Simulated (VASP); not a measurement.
# Ta2O5 (C2) in VASP: a series of runs

Ta2O5 is run at these levels: r2SCAN; tasks: single point.

Everything below comes from runs of VASP 6.6.1. Logs are shortened: lines on timing, memory, paths and dates and some standing lists are left out, and cuts for length are marked.

## 1. The cell of the first run

Symmetry: C2, No. 5, monoclinic system. The conventional cell has a = 6.134 Å, b = 5.040 Å, c = 5.791 Å, α = 90.00°, β = 118.64°, γ = 90.00°. Within 2.5 Å of Ta (site symmetry 1) lie 7 O at 1.89 to 2.38 Å. Within 2.5 Å of O (site symmetry 1) lie 3 Ta at 1.90 to 2.38 Å and 4 O at 2.30 to 2.48 Å. Within 2.5 Å of O (site symmetry 1) lie 2 Ta at 1.89 to 2.01 Å and 2 O at 2.41 to 2.48 Å. O (site symmetry 2) has 4 Ta at 2.14 to 2.36 Å and 6 O at 2.35 to 2.58 Å within 2.8 Å.

## 2. Single point, r2SCAN (strain +0.0175 x Voigt [1, -1, 0, 0, 0, 0])

File POSCAR:

```
Ta2O5
1.0
    3.0668076325     -2.5197683460      0.0080547645
    3.0668076325      2.5197683460      0.0080547645
   -2.7885743637      0.0000000000      5.0749196123
Ta O
2 5
Direct
    0.2283136835      0.1530344410      0.2937755656
    0.8469655590      0.7716863165      0.7062244344
    0.6330858335      0.2167974832      0.6478207565
    0.2364297572      0.1138242488      0.9596519125
    0.2768258988      0.7231741012      0.5000000000
    0.8861757512      0.7635702428      0.0403480875
    0.7832025168      0.3669141665      0.3521792435
```

File INCAR.step1:

```
ALGO     = Normal         # electronic algorithm
EDIFF    = 1E-4           # SCF threshold, eV
ENCUT    = 520            # plane-wave cutoff, eV
GGA      = PE             # functional
ISMEAR   = 0              # smearing method
LASPH    = T              # aspherical terms in the spheres
LCHARG   = F              # write CHGCAR
LREAL    = F              # projectors in reciprocal space
LWAVE    = T              # write WAVECAR
NBANDS   = 35             # bands
NELM     = 100            # most SCF steps
PREC     = Accurate       # precision mode
SIGMA    = 0.05           # smearing width, eV
```

File INCAR.step2:

```
ALGO     = Normal         # electronic algorithm
EDIFF    = 1E-6           # SCF threshold, eV
ENCUT    = 520            # plane-wave cutoff, eV
ISIF     = 2              # what is computed and relaxed
ISMEAR   = 0              # smearing method
ISTART   = 1            
LASPH    = T              # aspherical terms in the spheres
LCHARG   = T              # write CHGCAR
LELF     = T              # ELF
LMIXTAU  = T            
LREAL    = F              # projectors in reciprocal space
LVHAR    = T            
LWAVE    = F              # write WAVECAR
METAGGA  = R2SCAN         # meta-GGA
NBANDS   = 35             # bands
NELM     = 100            # most SCF steps
PREC     = Accurate       # precision mode
SIGMA    = 0.05           # smearing width, eV
```

File KPOINTS:

```
k-points
0
Gamma
  6 6 6
```

Potentials or basis: VASP PAW PBE potentials, release 64 (Ta_pv, O).

The run is started by

```
> cat potpaw_PBE.64/Ta_pv/POTCAR potpaw_PBE.64/O/POTCAR > POTCAR
> cp INCAR.step1 INCAR
> mpirun -np 1 vasp_std > vasp.out
> cp INCAR.step2 INCAR
> mpirun -np 1 vasp_std > vasp.out
```

OUTCAR:

```text
EDIFF = 1E-6
   ENCUT = 520
   ISIF = 2
   ISMEAR = 0
   ISTART = 1
   LASPH = T
   LREAL = F
   METAGGA = R2SCAN
   NELM = 100
   PREC = Accurate

 ion  position               nearest neighbor table
   1  0.228  0.153  0.294-   4 1.89   7 1.90   6 2.01   3 2.05   5 2.14   5 2.36   7 2.38   2 3.07
                             2 3.30   2 3.30   2 3.38
   2  0.847  0.772  0.706-   6 1.89   3 1.90   4 2.01   7 2.05   5 2.14   5 2.36   3 2.38   1 3.07
                             1 3.30   1 3.30   1 3.38
   3  0.633  0.217  0.648-   2 1.90   1 2.05   2 2.38
   4  0.236  0.114  0.960-   1 1.89   2 2.01
   5  0.277  0.723  0.500-   2 2.14   1 2.14   2 2.36   1 2.36
   6  0.886  0.764  0.040-   2 1.89   1 2.01
   7  0.783  0.367  0.352-   1 1.90   2 2.05   1 2.38

  LATTYP: Found a base centered monoclinic cell.
 ALAT       =     6.1336364203
 B/A-ratio  =     0.8216229895
 C/A-ratio  =     0.9440716131
 COS(beta)  =    -0.4792663413

  Lattice vectors:

 A1 = (   3.0668076325,  -2.5197683460,   0.0080547645)
 A2 = (   3.0668076325,   2.5197683460,   0.0080547645)
 A3 = (  -2.7885743637,   0.0000000000,   5.0749196123)

Analysis of symmetry for initial positions (statically):
=====================================================================
 Subroutine PRICEL returns:
 Original cell was already a primitive cell.

 Routine SETGRP: Setting up the symmetry group for a
 base centered monoclinic supercell.

 Subroutine GETGRP returns: Found  2 space group operations
 (whereof  2 operations were pure point group operations)
 out of a pool of  4 trial point group operations.

The static configuration has the point symmetry C_2 .

Analysis of symmetry for dynamics (positions and initial velocities):
=====================================================================
 Subroutine PRICEL returns:
 Original cell was already a primitive cell.

 Routine SETGRP: Setting up the symmetry group for a
 base centered monoclinic supercell.

 Subroutine GETGRP returns: Found  2 space group operations
 (whereof  2 operations were pure point group operations)
 out of a pool of  4 trial point group operations.

The dynamic configuration has the point symmetry C_2 .

 Subroutine INISYM returns: Found  2 space group operations
 (whereof  2 operations are pure point group operations),
 and found     1 'primitive' translations

----------------------------------------------------------------------------------------

                                     Primitive cell

[... 106 lines left out ...]
   ISIF   =      2    stress and relaxation
   ISYM   =      2    0-nonsym 1-usesym 2-fastsym
   POTIM  = 0.5000    time-step for ionic-motion
   TEBEG  =    0.0;   TEEND  =   0.0 temperature during run
   PSTRESS=    0.0 pullay stress
   NELECT =      52.0000    total number of electrons
   NUPDOWN=      -1.0000    fix difference up-down
   EMIN   =  10.00;   EMAX   =-10.00  energy-range for DOS
   EFERMI =   0.00;   METHOD = LEGACY
   ISMEAR =     0;   SIGMA  =   0.05  broadening in eV -4-tet -1-fermi 0-gaus
   EFERMI_NEDOS =   21; number of points for ismear=-14 and -15
   IALGO  =     38    algorithm
   IMIX   =      4    mixing-type and parameters
     AMIX     =   0.40;   BMIX     =  1.00
     AMIX_MAG =   1.60;   BMIX_MAG =  1.00
  volume/ion in A,a.u.               =      11.22        75.72
  Fermi-wavevector in a.u.,A,eV,Ry     =   1.426806  2.696273 27.698424  2.035777
  Thomas-Fermi vector in A             =   2.547044
   LORBIT       =      0    0 simple, 1 ext, 2 COOP (PROOUT), +10 PAW based schemes
   METAGGA = R2SCAN    functional components
   LHFCALC =     F    Hartree Fock is set to
   AEXX    =    0.0000 exact exchange contribution
   IVDW    =     0    specifies the selected vdW correction
   LEPSILON=     F    determine dielectric tensor
   LRPA    =     F    only Hartree local field effects (RPA)
 non-spin polarized calculation
 Gauss-broadening in eV      SIGMA  =   0.05
  energy-cutoff  :      520.00
  volume of cell :       78.55
 maximum number of plane-waves:      2132
 NGX is ok and might be reduce to    30
   NGX = 15   NGY = 15   NGZ = 21

 number of electron      51.9999992 magnetization

 Free energy of the ion-electron system (eV)
  ---------------------------------------------------
  ext. energy  EPLUGINS =         0.00000000
  ---------------------------------------------------
  free energy    TOTEN  =      -145.66699470 eV

  energy without entropy =     -145.66699470  energy(sigma->0) =     -145.66699470

 E-fermi :   3.1611     XC(G=0): -12.1182

 val. band max:        2.8522772638   @ k =   0.5000   0.5000   0.5000
 cond. band min:       5.6438325909   @ k =   0.5000  -0.0000   0.0000
 fundamental gap:      2.7915553271
 Fermi energy:         3.1611307018

 k-point     1 :       0.0000    0.0000    0.0000
  band No.  band energies     occupation
      1     -33.2793      2.00000
      2     -33.1716      2.00000
      3     -33.0008      2.00000
      4     -32.9480      2.00000
      5     -32.8934      2.00000
      6     -32.7268      2.00000
[... 901 lines left out ...]
     34      10.1320      0.00000
     35      10.6445      0.00000

 [... further k-points ...]

------------------------ aborting loop because EDIFF is reached ----------------------------------------

  FORCE on cell =-STRESS in cart. coord.  units (eV):
  Direction    XX          YY          ZZ          XY          YZ          ZX
  --------------------------------------------------------------------------------------
  -------------------------------------------------------------------------------------
  Total       -1.8057554      3.3184715      0.7553327      0.0000000      0.0000000     -0.1205365
  in kB      -36.8329813     67.6886805     15.4069357      0.0000000      0.0000000     -2.4586494
  external PRESSURE =      15.4208783 kB  Pullay stress =       0.0000000 kB

 VOLUME and BASIS-vectors are now :
 -----------------------------------------------------------------------------
  energy-cutoff  :      520.00
  volume of cell :       78.55
      direct lattice vectors                 reciprocal lattice vectors
     3.066807633 -2.519768346  0.008054765     0.162801033 -0.198430939  0.089456154
     3.066807633  2.519768346  0.008054765     0.162801033  0.198430939  0.089456154
    -2.788574364  0.000000000  5.074919612    -0.000516786  0.000000000  0.196763492

 POSITION                                       TOTAL-FORCE (eV/Angst)
 -----------------------------------------------------------------------------------
      0.35031     -0.18969      1.49396         0.020322     -0.318856     -0.310263
      2.99473     -0.18969      3.59707        -0.020322     -0.318856      0.310263
      0.79993     -1.04895      3.29448        -0.061637      0.239968     -0.166369
     -1.60190     -0.30894      4.87298        -0.397247     -0.058485      0.060056
      1.67252      1.12469      2.54551        -0.000000      0.274746     -0.000000
      4.94694     -0.30894      0.21805         0.397247     -0.058485     -0.060056
      2.54511     -1.04895      1.79655         0.061637      0.239968      0.166369
 -----------------------------------------------------------------------------------
    total drift:                               -0.000000     -0.002704      0.000000

  FREE ENERGIE OF THE ION-ELECTRON SYSTEM (eV)
  ---------------------------------------------------
  free  energy   TOTEN  =      -145.6669946965 eV

  energy  without entropy=     -145.6669946965  energy(sigma->0) =     -145.66699470
```

OUTCAR.step1:

```text
EDIFF = 1E-4
   ENCUT = 520
   GGA = PE
   ISMEAR = 0
[... 1158 lines left out ...]
     -1.60190     -0.30894      4.87298        -0.085895     -0.076493     -0.065533
      1.67252      1.12469      2.54551         0.000000      0.385162     -0.000000
      4.94694     -0.30894      0.21805         0.085895     -0.076493      0.065533
      2.54511     -1.04895      1.79655        -0.060989      0.383285      0.029633
 -----------------------------------------------------------------------------------
    total drift:                               -0.000000      0.000133      0.000000

  FREE ENERGIE OF THE ION-ELECTRON SYSTEM (eV)
  ---------------------------------------------------
  free  energy   TOTEN  =       -65.3803711550 eV

  energy  without entropy=      -65.3803711550  energy(sigma->0) =      -65.38037116
```

It took 17 min on 1 thread of Intel Xeon Platinum 8259CL at 2.50GHz (Skylake/Cascade Lake), shared host; peak memory 0.3 GiB.

Results:

* Free energy: -145.6670 eV
* Pressure: 1.5 GPa
* Largest force: 0.445 eV/Å
* Band gap on the k mesh: 2.79 eV, indirect (least direct gap 3.28 eV)

Forces on the atoms (eV/Å):
```
Ta   0.020 -0.319 -0.310
Ta  -0.020 -0.319  0.310
O   -0.062  0.240 -0.166
O   -0.397 -0.058  0.060
O    0.000  0.275  0.000
O    0.397 -0.058 -0.060
O    0.062  0.240  0.166
```

Levels at points of the mesh, in eV from the valence-band top:
| k point | band 24 | band 25 | band 26 | band 27 | band 28 | band 29 |
| --- | --- | --- | --- | --- | --- | --- |
| (0.00, 0.00, 0.00) | -1.35 | -1.08 | -0.13 | 3.98 | 4.26 | 4.58 |
| (0.50, 0.00, 0.00) | -1.04 | -0.82 | -0.58 | 2.79 | 4.22 | 4.52 |
| (0.50, 0.50, 0.00) | -1.10 | -0.43 | -0.15 | 3.42 | 3.42 | 4.21 |
| (0.00, 0.00, 0.50) | -1.15 | -0.88 | -0.79 | 4.37 | 4.50 | 4.61 |
| (0.50, 0.00, 0.50) | -1.30 | -1.15 | -0.62 | 3.64 | 4.06 | 4.59 |
| (0.50, 0.50, 0.50) | -1.05 | -0.75 | 0.00 | 3.28 | 3.75 | 4.03 |

Caveat: the cell differs from its parent crystal (strain +0.0175 x Voigt [1, -1, 0, 0, 0, 0]); the PAW data sets were made with another functional, which shifts forces and pressure a little; spin-orbit coupling is left out, which moves the levels of the heavy elements.

(Continued in part 2 of 2.)
